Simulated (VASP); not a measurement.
# LaSb (Fm-3m) in VASP: notebook

The runs below take LaSb through single point, with PBEsol+D3(BJ), PBEsol.

Program: VASP 6.6.1. These are calculated values, not measurements. Logs are shortened: lines on timing, memory, paths and dates and some standing lists are left out, and cuts for length are marked.

### Step 1. The cell of the first run

Symmetry: Fm-3m, No. 225, cubic system. Conventional cell: a = 6.364 Å, b = 6.364 Å, c = 6.364 Å, α = 90.00°, β = 90.00°, γ = 90.00°. La (site symmetry m-3m) has 6 Sb at 3.18 Å within 4.2 Å. Within 4.2 Å of Sb (site symmetry m-3m) lie 6 La at 3.18 Å.

### Step 2. Single point, PBEsol+D3(BJ)

Contents of INCAR:

```
SYSTEM = LaSb
PREC     = Accurate       ! precision mode
ENCUT    = 520            ! plane-wave cutoff, eV
EDIFF    = 1E-6           ! SCF threshold, eV
ISMEAR   = 1              ! smearing method
SIGMA    = 0.1            ! smearing width, eV
LREAL    = .FALSE.        ! projectors in reciprocal space
LASPH    = .TRUE.         ! aspherical terms in the spheres
NELM     = 80             ! most SCF steps
ALGO     = Normal         ! electronic algorithm
ISIF     = 2              ! what is computed and relaxed
LWAVE    = .FALSE.        ! write WAVECAR
LCHARG   = .FALSE.        ! write CHGCAR
GGA      = PS             ! functional
IVDW     = 12             ! dispersion correction
NBANDS   = 15             ! bands
```

Contents of KPOINTS:

```
regular mesh
0
G
  9 9 9
  0 0 0
```

Contents of POSCAR:

```
LaSb
1.0
    0.0000000000      3.1821189300      3.1821189300
    3.1821189300      0.0000000000      3.1821189300
    3.1821189300      3.1821189300      0.0000000000
La Sb
1 1
Direct
    0.0000000000      0.0000000000      0.0000000000
    0.5000000000      0.5000000000      0.5000000000
```

Potentials or basis: VASP PAW PBE potentials, release 64 (La, Sb).

The run is started by

```
$ cat potpaw_PBE.64/La/POTCAR potpaw_PBE.64/Sb/POTCAR > POTCAR
$ mpirun -np 1 vasp_std > vasp.out
```

OUTCAR:

```text
SYSTEM = LaSb
   PREC = Accurate
   ENCUT = 520
   EDIFF = 1E-6
   ISMEAR = 1
   LREAL = .FALSE.
   LASPH = .TRUE.
   NELM = 80
   ISIF = 2
   GGA = PS
   IVDW = 12
 IVDW          = 12

 ion  position               nearest neighbor table
   1  0.000  0.000  0.000-   2 3.18   2 3.18   2 3.18   2 3.18   2 3.18   2 3.18
   2  0.500  0.500  0.500-   1 3.18   1 3.18   1 3.18   1 3.18   1 3.18   1 3.18

  LATTYP: Found a face centered cubic cell.
 ALAT       =     6.3642378600

  Lattice vectors:

 A1 = (   0.0000000000,   3.1821189300,   3.1821189300)
 A2 = (   3.1821189300,   0.0000000000,   3.1821189300)
 A3 = (   3.1821189300,   3.1821189300,   0.0000000000)

Analysis of symmetry for initial positions (statically):
=====================================================================
 Subroutine PRICEL returns:
 Original cell was already a primitive cell.

 Routine SETGRP: Setting up the symmetry group for a
 face centered cubic supercell.

 Subroutine GETGRP returns: Found 48 space group operations
 (whereof 48 operations were pure point group operations)
 out of a pool of 48 trial point group operations.

The static configuration has the point symmetry O_h .

Analysis of symmetry for dynamics (positions and initial velocities):
=====================================================================
 Subroutine PRICEL returns:
 Original cell was already a primitive cell.

 Routine SETGRP: Setting up the symmetry group for a
 face centered cubic supercell.

 Subroutine GETGRP returns: Found 48 space group operations
 (whereof 48 operations were pure point group operations)
 out of a pool of 48 trial point group operations.

The dynamic configuration has the point symmetry O_h .

 Subroutine INISYM returns: Found 48 space group operations
 (whereof 48 operations are pure point group operations),
 and found     1 'primitive' translations

----------------------------------------------------------------------------------------

                                     Primitive cell

  volume of cell :      64.4435

  direct lattice vectors                    reciprocal lattice vectors
     0.000000000  3.182118930  3.182118930    -0.157128005  0.157128005  0.157128005
     3.182118930  0.000000000  3.182118930     0.157128005 -0.157128005  0.157128005
     3.182118930  3.182118930  0.000000000     0.157128005  0.157128005 -0.157128005

  length of vectors
     4.500195748  4.500195748  4.500195748     0.272153688  0.272153688  0.272153688

  position of ions in fractional coordinates (direct lattice)
     0.000000000  0.000000000  0.000000000
     0.500000000  0.500000000  0.500000000

  ion indices of the primitive-cell ions
   primitive index   ion index
                 1           1
                 2           2

----------------------------------------------------------------------------------------

 KPOINTS: regular mesh

Automatic generation of k-mesh.
 Grid dimensions read from file:
 generate k-points for:    9    9    9

 Generating k-lattice:

  Cartesian coordinates                     Fractional coordinates (reciprocal lattice)
    -0.017458667  0.017458667  0.017458667     0.111111111  0.000000000  0.000000000
     0.017458667 -0.017458667  0.017458667     0.000000000  0.111111111  0.000000000
     0.017458667  0.017458667 -0.017458667     0.000000000  0.000000000  0.111111111

  Length of vectors
     0.030239299  0.030239299  0.030239299

  Shift w.r.t. Gamma in fractional coordinates (k-lattice)
     0.000000000  0.000000000  0.000000000

 Subroutine IBZKPT returns following result:
 ===========================================

 Found     35 irreducible k-points:

 Following reciprocal coordinates:
            Coordinates               Weight
  0.000000  0.000000  0.000000      1.000000
  0.111111  0.000000  0.000000      8.000000
  0.222222  0.000000  0.000000      8.000000
  0.333333  0.000000  0.000000      8.000000
  0.444444  0.000000  0.000000      8.000000
  0.111111  0.111111  0.000000      6.000000
[... 16 lines left out ...]
 -0.333333  0.333333  0.000000     12.000000
  0.444444  0.444444  0.000000      6.000000
 [... further k-points ...]
   k-points           NKPTS =     35   k-points in BZ     NKDIM =     35   number of bands    NBANDS=     15
   number of dos      NEDOS =    301   number of ions     NIONS =      2
   total plane-waves  NPLWV =  46656
   dimension x,y,z NGX =    36 NGY =   36 NGZ =   36
   dimension x,y,z NGXF=    72 NGYF=   72 NGZF=   72
   ions per type =               1   1
   NGX,Y,Z   is equivalent  to a cutoff of  13.30, 13.30, 13.30 a.u.
   NGXF,Y,Z  is equivalent  to a cutoff of  26.60, 26.60, 26.60 a.u.
 SYSTEM =  LaSb
   PREC   = accura    normal or accurate (medium, high low for compatibility)
   ISTART =      0    job   : 0-new  1-cont  2-samecut
   ICHARG =      2    charge: 1-file 2-atom 10-const
   ISPIN  =      1    spin polarized calculation?
   LNONCOLLINEAR =      F non collinear calculations
   LSORBIT =      F    spin-orbit coupling
   LASPH  =      T    aspherical Exc in radial PAW
   ENCUT  =  520.0 eV  38.22 Ry    6.18 a.u.   8.37  8.37  8.37*2*pi/ulx,y,z
   NELM   =     80;   NELMIN=  2; NELMDL= -5     # of ELM steps
   EDIFF  = 0.1E-05   stopping-criterion for ELM
   LREAL  =      F    real-space projection
   EDIFFG = 0.1E-04   stopping-criterion for IOM
   NSW    =      0    number of steps for IOM
   IBRION =     -1    ionic relax: 0-MD 1-quasi-New 2-CG
   NFREE  =      0    steps in history (QN), initial steepest desc. (CG)
   ISIF   =      2    stress and relaxation
   ISYM   =      2    0-nonsym 1-usesym 2-fastsym
   POTIM  = 0.5000    time-step for ionic-motion
   TEBEG  =    0.0;   TEEND  =   0.0 temperature during run
   PSTRESS=    0.0 pullay stress
   NELECT =      16.0000    total number of electrons
   NUPDOWN=      -1.0000    fix difference up-down
   EMIN   =  10.00;   EMAX   =-10.00  energy-range for DOS
   EFERMI =   0.00;   METHOD = LEGACY
   ISMEAR =     1;   SIGMA  =   0.10  broadening in eV -4-tet -1-fermi 0-gaus
   EFERMI_NEDOS =   21; number of points for ismear=-14 and -15
   IALGO  =     38    algorithm
   IMIX   =      4    mixing-type and parameters
     AMIX     =   0.40;   BMIX     =  1.00
     AMIX_MAG =   1.60;   BMIX_MAG =  1.00
  volume/ion in A,a.u.               =      32.22       217.44
  Fermi-wavevector in a.u.,A,eV,Ry     =   1.028936  1.944407 14.404618  1.058710
  Thomas-Fermi vector in A             =   2.162958
   LORBIT       =      0    0 simple, 1 ext, 2 COOP (PROOUT), +10 PAW based schemes
   GGA     = PS    functional components
   LHFCALC =     F    Hartree Fock is set to
   AEXX    =    0.0000 exact exchange contribution
   IVDW    =    12    specifies the selected vdW correction
   LEPSILON=     F    determine dielectric tensor
   LRPA    =     F    only Hartree local field effects (RPA)
 non-spin polarized calculation
 Methfessel and Paxton  Order N= 1 SIGMA  =   0.10
  energy-cutoff  :      520.00
  volume of cell :       64.44
 maximum number of plane-waves:      1807
 NGX is ok and might be reduce to    36
   NGX = 17   NGY = 17   NGZ = 17

 number of electron      16.0000000 magnetization

 Free energy of the ion-electron system (eV)
  ---------------------------------------------------
  ext. energy  EPLUGINS =         0.00000000
  ---------------------------------------------------
  free energy    TOTEN  =       -12.39071287 eV

  energy without entropy =      -12.39094663  energy(sigma->0) =      -12.39079079

 E-fermi :   7.0770     XC(G=0):  -9.7821

 val. band max:        6.9971960916   @ k =   0.3333   0.3333   0.0000
 cond. band min:       7.1182121449   @ k =   0.1111   0.1111   0.0000
 fundamental gap:      0.1210160533
 Fermi energy:         7.0770347711

 k-point     1 :       0.0000    0.0000    0.0000
  band No.  band energies     occupation
      1     -25.1593      2.00000
      2      -8.7949      2.00000
      3      -8.7949      2.00000
      4      -8.7949      2.00000
      5      -1.9663      2.00000
      6       7.4073     -0.00003
      7       7.4073     -0.00003
      8       7.4073     -0.00003
      9       8.3723     -0.00000
     10       8.3723     -0.00000
     11       8.3723     -0.00000
     12       9.1834      0.00000
     13       9.1834      0.00000
     14       9.3148      0.00000
     15       9.7997      0.00000

 k-point     2 :       0.1111    0.0000    0.0000
  band No.  band energies     occupation
      1     -25.1563      2.00000
      2      -8.8522      2.00000
      3      -8.7966      2.00000
      4      -8.7966      2.00000
      5      -1.8118      2.00000
      6       6.6964      2.00000
      7       6.9491      2.07006
      8       6.9491      2.07006
      9       8.4736     -0.00000
     10       8.5419     -0.00000
     11       8.5419     -0.00000
     12       9.4242      0.00000
     13       9.4242      0.00000
     14       9.4532      0.00000
     15       9.8017      0.00000

 k-point     3 :       0.2222    0.0000    0.0000
  band No.  band energies     occupation
      1     -25.1487      2.00000
      2      -8.9907      2.00000
      3      -8.8011      2.00000
      4      -8.8011      2.00000
      5      -1.4024      2.00000
      6       5.5167      2.00000
      7       6.2450      2.00000
      8       6.2450      2.00000
      9       8.5734     -0.00000
     10       8.9039     -0.00000
     11       8.9039     -0.00000
     12       9.6123      0.00000
     13       9.6123      0.00000
     14       9.6362      0.00000
     15       9.8054      0.00000
[... 343 lines left out ...]
 k-point    23 :      -0.3333    0.3333    0.0000
  band No.  band energies     occupation
      1     -25.1267      2.00000
      2      -9.0766      2.00000
      3      -9.0211      2.00000
      4      -8.8549      2.00000
      5      -0.8767      2.00000
      6       4.7318      2.00000
      7       5.6719      2.00000
      8       5.8062      2.00000
      9       8.7072     -0.00000
     10       9.4083      0.00000
     11       9.4166      0.00000
     12       9.5965      0.00000
     13       9.6736      0.00000
     14       9.7547      0.00000
     15       9.7826      0.00000

 k-point    24 :       0.4444    0.4444    0.0000
  band No.  band energies     occupation
      1     -25.1252      2.00000
      2      -9.1059      2.00000
      3      -8.9175      2.00000
      4      -8.9175      2.00000
      5      -1.3459      2.00000
      6       5.5351      2.00000
      7       6.7446      2.00003
      8       6.9110      2.04064
      9       6.9110      2.04064
     10       9.5384      0.00000
     11       9.5793      0.00000
     12       9.6308      0.00000
     13       9.6308      0.00000
     14       9.7504      0.00000
     15      10.1727      0.00000

 [... further k-points ...]

------------------------ aborting loop because EDIFF is reached ----------------------------------------

 Edisp (eV)   -1.00352

 E8    (eV) :    -0.7400

  FORCE on cell =-STRESS in cart. coord.  units (eV):
  Direction    XX          YY          ZZ          XY          YZ          ZX
  --------------------------------------------------------------------------------------
  -------------------------------------------------------------------------------------
  Total      -0.01511    -0.01511    -0.01511     0.00000    -0.00000    -0.00000
  in kB      -0.37565    -0.37565    -0.37565     0.00000    -0.00000    -0.00000
  external pressure =       -0.38 kB  Pullay stress =        0.00 kB

 VOLUME and BASIS-vectors are now :
 -----------------------------------------------------------------------------
  energy-cutoff  :      520.00
  volume of cell :       64.44
      direct lattice vectors                 reciprocal lattice vectors
     0.000000000  3.182118930  3.182118930    -0.157128005  0.157128005  0.157128005
     3.182118930  0.000000000  3.182118930     0.157128005 -0.157128005  0.157128005
     3.182118930  3.182118930  0.000000000     0.157128005  0.157128005 -0.157128005

 POSITION                                       TOTAL-FORCE (eV/Angst)
 -----------------------------------------------------------------------------------
      0.00000      0.00000      0.00000         0.000000     -0.000000      0.000000
      3.18212      3.18212      3.18212        -0.000000      0.000000      0.000000
 -----------------------------------------------------------------------------------
    total drift:                                0.000000      0.000000      0.000000

  FREE ENERGIE OF THE ION-ELECTRON SYSTEM (eV)
  ---------------------------------------------------
  free  energy   TOTEN  =       -13.3942285410 eV

  energy  without entropy=      -13.3944623069  energy(sigma->0) =      -13.39430646
```

It took 1.9 min on 1 thread of Intel Xeon 8259CL, shared host; peak memory 0.25 GiB.

What came out:

- Free energy: -13.3942 eV
- Pressure: 0.0 GPa
- Band gap on the k mesh: zero (bands 8 and 9 overlap by 0.50 eV)
- Dispersion energy per atom: -0.502 eV

Levels at points of the mesh, in eV from the Fermi level:
```
           k point  band 5  band 6  band 7  band 8  band 9  band 10  band 11  band 12
(0.00, 0.00, 0.00)   -9.04    0.33    0.33    0.33    1.30     1.30     1.30     2.11
```

Caveat: semilocal functionals underestimate gaps, and a narrow one can read as zero; the PAW data sets were made with another functional, which shifts forces and pressure a little; spin-orbit coupling is left out, which moves the levels of the heavy elements.

[end of part 1 of 2]

The gap in the log of VASP goes by the Fermi energy; the results here count the filled bands.